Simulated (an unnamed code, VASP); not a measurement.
## GeSe: VASP beside the unnamed code

Aim: how closely do two programs agree when they are given the same cell, functional and k mesh? The cell is taken from a series of runs on this material, whose earlier steps may have relaxed, scaled, displaced or heated it; both programs get it as it stands.

Method: plane waves, with VASP 6.6.1 beside it; LDA, in the unnamed code.

## 1. The structure

It takes space group Pnma (No. 62, orthorhombic). The conventional cell has a = 10.606 Å, b = 3.826 Å, c = 4.211 Å, α = 90.00°, β = 90.00°, γ = 90.00°. Nearest to Ge lie 3 Se at 2.56 to 2.57 Å. Se has 3 Ge at 2.56 to 2.57 Å nearest. Farther neighbours and most contacts between anions are not listed.

Structure file:

```cif
data_structure
_symmetry_space_group_name_H-M 'P 1'
_symmetry_Int_Tables_number 1
_cell_length_a 10.6064
_cell_length_b 3.8264
_cell_length_c 4.2115
_cell_angle_alpha 90.000
_cell_angle_beta 90.000
_cell_angle_gamma 90.000
_cell_volume 170.92
loop_
_atom_site_label
_atom_site_type_symbol
_atom_site_fract_x
_atom_site_fract_y
_atom_site_fract_z
_atom_site_occupancy
Ge1 Ge 0.11852 0.75000 0.89310 1
Ge2 Ge 0.61852 0.75000 0.60690 1
Ge3 Ge 0.38148 0.25000 0.39310 1
Ge4 Ge 0.88148 0.25000 0.10690 1
Se5 Se 0.85621 0.75000 0.50831 1
Se6 Se 0.35621 0.75000 0.99169 1
Se7 Se 0.64379 0.25000 0.00831 1
Se8 Se 0.14379 0.25000 0.49169 1
```

## 2. The unnamed code: relaxation of cell and atoms, LDA

The unnamed code runs on its default PAW (the set named soft_2) files.

The relaxed volume is the usual yardstick between codes: in a stiff, nearly cubic crystal its relative difference is about their pressure difference at one cell divided by the bulk modulus.

The input, input.yaml:

```yaml
crystal:
  lattice:
    - [10.6063643826, 0.0, 0.0]
    - [0.0, 3.8264144016, 0.0]
    - [0.0, 0.0, 4.2114928586]
  atoms:
    - { symbol: Ge, position: [0.1185156017, 0.75, 0.8930986592] }
    - { symbol: Ge, position: [0.6185156017, 0.75, 0.6069013408] }
    - { symbol: Ge, position: [0.3814843983, 0.25, 0.3930986592] }
    - { symbol: Ge, position: [0.8814843983, 0.25, 0.1069013408] }
    - { symbol: Se, position: [0.8562110272, 0.75, 0.5083069042] }
    - { symbol: Se, position: [0.3562110272, 0.75, -0.0083069042] }
    - { symbol: Se, position: [0.6437889728, 0.25, 1.0083069042] }
    - { symbol: Se, position: [0.1437889728, 0.25, 0.4916930958] }
kpoints:
  mp_grid: { grid: [4, 8, 8] }
hamiltonian:
  xc: lda
scf:
  occupations: { method: fixed }
output:
  forces: true
  stress: true
  eigenvalues: true
relax:
  adjacent_minimum: "off"
  f_tol: 0.001
  max_steps: 60
  cell: { stress_tol: 0.01 }
```

Started as:

```sh
$ dft run input.yaml --threads 16 --pin off --max-ram 61440MiB --backend cuda --events-out ev --progress --plain --runs-dir out
```

Numbers of over 12 decimals in the logs are rounded to 6 here.

What it wrote:

```text
Engine: dft, aarch64-unknown-linux-gnu
Pseudopotentials: kind: paw
Pseudopotential: Ge, paw, valence charge 14, recommended cutoff 420 eV (normal), Ge.paw
Pseudopotential: Se, paw, valence charge 16, recommended cutoff 420 eV (normal), Se.paw
Functional definition: SPW92
  exchange = slater_x
  correlation = pw_c
device memory: the entry about to start is reckoned to put 10.5 GiB on a device that reports 182.5 GiB free
GPU FFT provider: cuFFT
GPU libraries: cuBLAS 13.8.1, cuFFT 12.4.0, cuSOLVER 12.3.2
GPU matrix products: emulated (plane waves: as basis.precision tells), large ones in fixed point in workspaces of 1.00 GiB
Crystal: 8 atoms, lattice volume = 170.921 Å³
Basis set: ecut = 420 eV, 3349 PW (Γ)
Bands: 72, of which v1, the nominal top of the filled ones, is band 60 counted from 1 (59 counted from 0)
Symmetry: 8 space group operations
Space group: Pnma (ITA 62), of the structure as read, at distance tolerance 5.5e-5 Å
k-points: 75 of 256
Non-local potential: Ge, projectors of the file, l = 0: 2, l = 1: 2, l = 2: 3, l = 3: 1
Non-local potential: Se, projectors of the file, l = 0: 2, l = 1: 2, l = 2: 3, l = 3: 1
PAW form: soft (Blöchl's): semilocal exchange-correlation on the pseudo side does not see the compensation charge
PAW frozen core: Ge, regenerated for the run's functional, and the local potential with it (the file was generated under x = pbe(κ = 0.804, μ = 0.219515), c = pbe(β = 0.066725))
PAW frozen core: Se, regenerated for the run's functional, and the local potential with it (the file was generated under x = pbe(κ = 0.804, μ = 0.219515), c = pbe(β = 0.066725))
PAW one-centre angular grid: Ge, 590 points (default); XC on 64 Gauss nodes
PAW one-centre angular grid: Se, 590 points (default); XC on 64 Gauss nodes
Initial density: superposition of atomic densities (neutral atoms: chi_scale 0, normalization atom), corrected by the library's trained network
Initial wavefunctions: pseudopotential atomic-orbital guess
GPU buffer pool allocated for 58320 grid points (all kernels)
GPU transforms: local potential and band sums: pruned to the plane-wave sphere, on 72×25×30
Functional: x = slater, c = lda
SCF iter   1: F=—  HF=-38397.710222 eV  |F-HF|=—  |Δ(HF+E_count)|=         —  Δρ=4.51e-3  dr2=1.92e-2  ethr=1.77e-3  ⟨swp⟩=4.7  Hψ=16650  notcnv=0  defer=708
preconditioner: auto → Resta (q_TF=auto, 2.572 Å⁻¹)  ε∞=2.8  [insulator: Δε(μ)=0.299 eV  Ē_g=18.852 eV  n_scr=56 (ndim 8)  ℏωp=25.4 eV  f_vac=0.000  ε∞_Penn≈2.8]
SCF iter   2: F=—  HF=-38397.701075 eV  |F-HF|=—  |Δ(HF+E_count)|=   9.15e-3  Δρ=2.48e-3  dr2=5.04e-3  ethr=1.60e-5  ⟨swp⟩=2.0  Hψ=6385  notcnv=0  defer=740
SCF iter   3: F=—  HF=-38397.699634 eV  |F-HF|=—  |Δ(HF+E_count)|=   1.44e-3  Δρ=3.14e-4  dr2=1.59e-4  ethr=4.20e-6  ⟨swp⟩=2.0  Hψ=8060  notcnv=0  defer=740
SCF iter   4: F=—  HF=-38397.699489 eV  |F-HF|=—  |Δ(HF+E_count)|=   1.45e-4  Δρ=1.45e-4  dr2=3.32e-5  ethr=1.33e-7  ⟨swp⟩=2.0  Hψ=7900  notcnv=0  defer=500
SCF iter   5: F=—  HF=-38397.699594 eV  |F-HF|=—  |Δ(HF+E_count)|=   1.05e-4  Δρ=3.84e-5  dr2=1.54e-6  ethr=2.77e-8  ⟨swp⟩=2.0  Hψ=7900  notcnv=0  defer=500
SCF iter   6: F=—  HF=-38397.699593 eV  |F-HF|=—  |Δ(HF+E_count)|=   3.16e-7  Δρ=6.57e-6  dr2=4.79e-8  ethr=8.33e-11  ⟨swp⟩=8.3  Hψ=27543  notcnv=0
SCF iter   7: F=-38397.699593 eV  HF=-38397.699593 eV  |F-HF|=3.48e-8  |Δ(HF+E_count)|=   1.19e-8  Δρ=3.04e-6  dr2=1.10e-8  ethr=3.99e-11  ⟨swp⟩=4.0  Hψ=17323  notcnv=0
SCF 1 converged in 7 iterations: F = -38397.699593 eV  dr2 = 1.10e-8
  greatest PAW one-centre occupation: 1.000 electrons in one spin orbital (limit 2), on the Se atom at site 6 (counted from 0), in its partial waves of l = 2
relax step   1: F+E_penalty+E_count = -38397.69959324 eV  Δ(F+E_penalty+E_count) = +0.000e0 eV  max|allowed force component| = 1.027e-3 eV/Å  Δτ_max = 0.0000 Å  P = -0.003 GPa  Ω = 170.921 Å³  (7 SCF iters, dr2 threshold 1.00e-7 eV, accepted)
[...]
relax step   3: F+E_penalty+E_count = -38397.69959632 eV  Δ(F+E_penalty+E_count) = -3.086e-6 eV  max|allowed force component| = 5.884e-4 eV/Å  Δτ_max = 0.0007 Å  P = -0.001 GPa  Ω = 170.913 Å³  energy of the carried Pulay correction = +1.414e-6 eV  (7 SCF iters, accepted)
[...]
relax step   4: F+E_penalty+E_count = -38397.69959386 eV  Δ(F+E_penalty+E_count) = +2.462e-6 eV  max|allowed force component| = 5.877e-4 eV/Å  Δτ_max = 0.0000 Å  P = -0.001 GPa  Ω = 170.913 Å³  stress off target by 4.01e-3 GPa  SCF on the basis re-selected at this cell (its energy is not comparable with the rows above)  (7 SCF iters)
basis re-selected at this cell: Δ(F+E_penalty+E_count) = +2.462e-6 eV, ΔP = +0.000 GPa vs the last step (what re-selecting the basis moved, of the pressure what is left beyond the Pulay correction that the steps carried, after the strain that the cell walked since its last selection, with what the two solves' SCF thresholds leave and, on support functions, any second-order correction that the steps lacked; it is no m [...]
SCF converged after 7 iterations
Free energy (F): -38397.699594 eV
Harris-Foulkes:  -38397.699594 eV  (|F-HF|=7.28e-12)
Internal energy: -38397.699594 eV  (E = F + TS)
E sigma→0 (E₀):  -38397.699594 eV
Fermi energy:    9.504337 eV
--- Per-component energies (eV) ---
  E_band       = -2010.892816
  E_kinetic    = 920.957564
  E_local      = -18134.625271  (includes V_loc(G=0)·N_el)
  E_nonlocal   = -686.786482
  E_hartree    = 8462.351606
  E_xc         = -717.337330
  E_vxc        = -656.573548  (∫ρ·V_xc dr)
  E_paw        = -15053.891483  (= ΣΔE_a)
  E_vpaw       = -378.567165  (= ΣTr[D̂ρ^β])
  E_aug_tail   = -0.001172  (compensation charges beyond the density's cutoff)
  E_ewald      = -13204.869781
  E_core_change = 16.502754  (= ΣΔE_core)
  E_smearing   = -0.000000  (= −TS)
  E_closure    = 0.000000  (closes the sum)
  Σ components = -38397.699594   (vs F -38397.699594, Δ=0.00e0)
--- Forces (eV/Å), atoms counted from 1 ---
  atom   1  Ge     0.00031588     0.00000000    -0.00016009
  atom   2  Ge     0.00031588    -0.00000000     0.00016009
  atom   3  Ge    -0.00031588     0.00000000    -0.00016009
  atom   4  Ge    -0.00031588    -0.00000000     0.00016009
  atom   5  Se    -0.00058768     0.00000000    -0.00011331
  atom   6  Se    -0.00058768    -0.00000000     0.00011331
  atom   7  Se     0.00058768     0.00000000    -0.00011331
  atom   8  Se     0.00058768    -0.00000000     0.00011331
  max |Σ_I F_I| component: 4.34e-19 eV/Å
--- Stress (GPa, compression-positive) ---
       -0.004008       0.000000       0.000000
        0.000000       0.000731      -0.000000
        0.000000      -0.000000      -0.000698
  P = ⅓ Tr σ = -0.0013 GPa (-0.013 kbar)
--- Band table (eV; the first three rows and the last of 75) ---
  k-point 0: bands = [... 56 lower, 7.8932, 8.1645, 8.5109, 9.0719, 9.8232, 12.1381, 12.1388, 12.1427, ... 8 higher]
  k-point 1: bands = [... 56 lower, 7.9164, 8.2848, 8.4775, 9.0904, 9.8131, 11.7362, 12.1570, 12.2807, ... 8 higher]
  k-point 2: bands = [... 56 lower, 7.9290, 8.2443, 8.9683, 9.1524, 10.0830, 10.8431, 11.4626, 11.5855, ... 8 higher]
  k-point 74: bands = [... 56 lower, 7.7693, 7.7693, 7.7693, 7.7693, 11.8023, 11.8023, 11.8023, 11.8023, ... 8 higher]
--- Relaxed structure (3 steps of the walk, 2 accepted, 1 SCFs on fresh bases) ---
  F+E_penalty+E_count = -38397.69959386 eV   max|allowed force component| = 5.877e-4 eV/Å   (the final SCF, on the basis selected at the relaxed cell)
  cell:  # Å, volume = 170.9132 Å³
    - [10.605202, 0.0, 0.0]
    - [0.0, 3.826713, 0.0]
    - [0.0, 0.0, 4.211441]
  atoms:
    - { symbol: Ge, position: [0.118507, 0.75, 0.893217] }
    - { symbol: Ge, position: [0.618507, 0.75, 0.606783] }
    - { symbol: Ge, position: [0.381493, 0.250000, 0.393217] }
    - { symbol: Ge, position: [0.881493, 0.250000, 0.106783] }
    - { symbol: Se, position: [0.856219, 0.75, 0.508147] }
    - { symbol: Se, position: [0.356219, 0.75, -0.00814708] }
    - { symbol: Se, position: [0.643781, 0.250000, 1.008147] }
    - { symbol: Se, position: [0.143781, 0.250000, 0.491853] }
```

Elapsed: 5.1 s, on 1 × NVIDIA GB200 with 16 threads of Arm Neoverse V2, shared host; peak memory 1.2 GiB.

Reading the cycles: dr2 is the Hartree energy of the density residual (eV), the measure of convergence; HF is the Harris–Foulkes estimate of the energy, which meets the free energy F at convergence.

## 3. VASP: relaxation of cell and atoms, LDA

The same cell, functional (in two slightly different forms) and mesh now go to VASP, with its own data sets.

Lines of VASP's logs that name or quote its potential files are left out.

The input, INCAR:

```
SYSTEM = GeSe
PREC = Accurate
ENCUT = 500
EDIFF = 1E-07
NELM = 120
ISMEAR = 0
SIGMA = 0.01
LREAL = .FALSE.
ALGO = Normal
GGA = PW92
NBANDS = 49
LORBIT = 11
LWAVE = .FALSE.
LCHARG = .FALSE.
ISIF = 3
IBRION = 2
NSW = 80
EDIFFG = -0.005
LASPH = .TRUE.
GGA_COMPAT = .FALSE.
NELMIN = 4
EFERMI = MIDGAP
KPAR = 2
```

The input, POSCAR:

```
GeSe
1.0
   10.6063640000      0.0000000000      0.0000000000
    0.0000000000      3.8264140000      0.0000000000
    0.0000000000      0.0000000000      4.2114930000
Ge Se
4 4
Direct
    0.1185156383      0.7500001307      0.8930987182
    0.6185156383      0.7500001307      0.6069014005
    0.3814844559      0.2500001307      0.3930987182
    0.8814844559      0.2500001307      0.1069014005
    0.8562110917      0.7500001307      0.5083069116
    0.3562110917      0.7500001307      0.9916932071
    0.6437890025      0.2500001307      0.0083069116
    0.1437890025      0.2500001307      0.4916932071
```

The input, KPOINTS:

```
Automatic mesh
0
Gamma
4 8 8
0 0 0
```

The projector-augmented-wave data sets are Ge_d and Se (LDA family, release 64).

Started as:

```sh
$ mpirun -np 2 vasp_std
```

What it wrote:

```text
[banner, memory and clock lines left out]
running    2 mpi-ranks, on    1 nodes
 distrk:  each k-point on    1 cores,    2 groups
 distr:  one band on    1 cores,    1 groups

 POSCAR found type information on POSCAR GeSe
 POSCAR found :  2 types and       8 ions
|                                                                             |
|               ----> ADVICE to this user running VASP <----                  |
|                                                                             |
|     You enforced a specific xc type in the INCAR file but a different       |
|     [... a line on the potential file left out ...]
|     I HOPE YOU KNOW WHAT YOU ARE DOING!                                     |
|                                                                             |

 LDA part: xc-table for (Slater(with rela. corr.)+PW92), standard interpolation
 POSCAR, INCAR and KPOINTS ok, starting setup
 FFT: planning ... GRIDC
 FFT: planning ... GRID_SOFT
 FFT: planning ... GRID
 WAVECAR not read
 entering main loop
       N       E                     dE             d eps       ncg     rms          rms(c)
DAV:   1     0.906978453288E+03    0.90698E+03   -0.35464E+04  9244   0.344E+03
DAV:   2     0.139445692732E+03   -0.76753E+03   -0.73680E+03  7350   0.950E+02
DAV:   3    -0.260113622636E+02   -0.16546E+03   -0.15785E+03  8452   0.225E+02
DAV:   4    -0.391435946651E+02   -0.13132E+02   -0.12860E+02  8809   0.691E+01
DAV:   5    -0.395441929537E+02   -0.40060E+00   -0.39903E+00  8571   0.127E+01    0.742E+00
DAV:   6    -0.392014212694E+02    0.34277E+00   -0.58270E-01 10158   0.435E+00    0.455E+00
DAV:   7    -0.391560753523E+02    0.45346E-01   -0.27475E-01  9376   0.202E+00    0.829E-01
DAV:   8    -0.391502065729E+02    0.58688E-02   -0.32257E-02  9622   0.133E+00    0.233E-01
DAV:   9    -0.391502182742E+02   -0.11701E-04   -0.36290E-03  8477   0.343E-01    0.840E-02
DAV:  10    -0.391502320127E+02   -0.13739E-04   -0.25777E-04  8866   0.869E-02    0.339E-02
DAV:  11    -0.391502330650E+02   -0.10522E-05   -0.28160E-05 10126   0.383E-02    0.825E-03
DAV:  12    -0.391502311043E+02    0.19607E-05   -0.71346E-06  9428   0.147E-02    0.331E-03
DAV:  13    -0.391502311687E+02   -0.64381E-07   -0.79519E-07  7042   0.471E-03
   1 F= -.39150231E+02 E0= -.39150231E+02  d E =-.391502E+02
[...]
2 F= -.39150399E+02 E0= -.39150399E+02  d E =-.168318E-03
[...]
3 F= -.39150423E+02 E0= -.39150423E+02  d E =-.191756E-03
[...]
4 F= -.39150423E+02 E0= -.39150423E+02  d E =-.192103E-03
[...]
5 F= -.39150423E+02 E0= -.39150423E+02  d E =-.192024E-03
[...]
6 F= -.39150450E+02 E0= -.39150450E+02  d E =-.272164E-04
 ZBRENT: can't locate minimum, use default step
 trial-energy change:   -0.000027  1 .order   -0.000029   -0.000032   -0.000026
 step:   3.8029(harm=  4.9648)  dis= 0.00166  next Energy=   -39.150508 (dE=-0.843E-04)
 bond charge predicted
       N       E                     dE             d eps       ncg     rms          rms(c)
DAV:   1    -0.391511328231E+02   -0.68242E-03   -0.53852E-02 11045   0.151E+00    0.152E-01
DAV:   2    -0.391506822484E+02    0.45057E-03   -0.14267E-03  9586   0.385E-01    0.804E-02
DAV:   3    -0.391504997332E+02    0.18252E-03   -0.41184E-04  9761   0.194E-01    0.182E-02
DAV:   4    -0.391504931879E+02    0.65453E-05   -0.51745E-05  8013   0.675E-02    0.101E-02
DAV:   5    -0.391504905854E+02    0.26025E-05   -0.44210E-06  8885   0.175E-02    0.340E-03
DAV:   6    -0.391504906018E+02   -0.16382E-07   -0.10289E-06  7791   0.104E-02    0.152E-03
DAV:   7    -0.391504906045E+02   -0.26939E-08   -0.48391E-08  4111   0.158E-03
   7 F= -.39150491E+02 E0= -.39150491E+02  d E =-.674114E-04
 curvature:  -2.56 expect dE=-0.266E-04 dE for cont linesearch -0.403E-05
 trial: gam=-0.06891 g(F)=  0.173E-05 g(S)=  0.867E-05 ort = 0.776E-05 (trialstep = 0.152E+01)
 search vector abs. value=  0.951E-05
 reached required accuracy - stopping structural energy minimisation
```

[end of part 1 of 2]

[Lines on the potential files, build, host, timing and source positions are cut from VASP's logs without a mark.]

[Logs are printed without paths, hosts, clocks, repeated set-up lines and the standing remarks that a program may print on its own settings, such as how far it seeks lower states.]

[Hosts, paths, dates, database ids (printed as entryN), source tags and the programs' standing remarks are cut or masked in the printed files.]

[VASP runs that did not converge can be left out without a line of their own.]
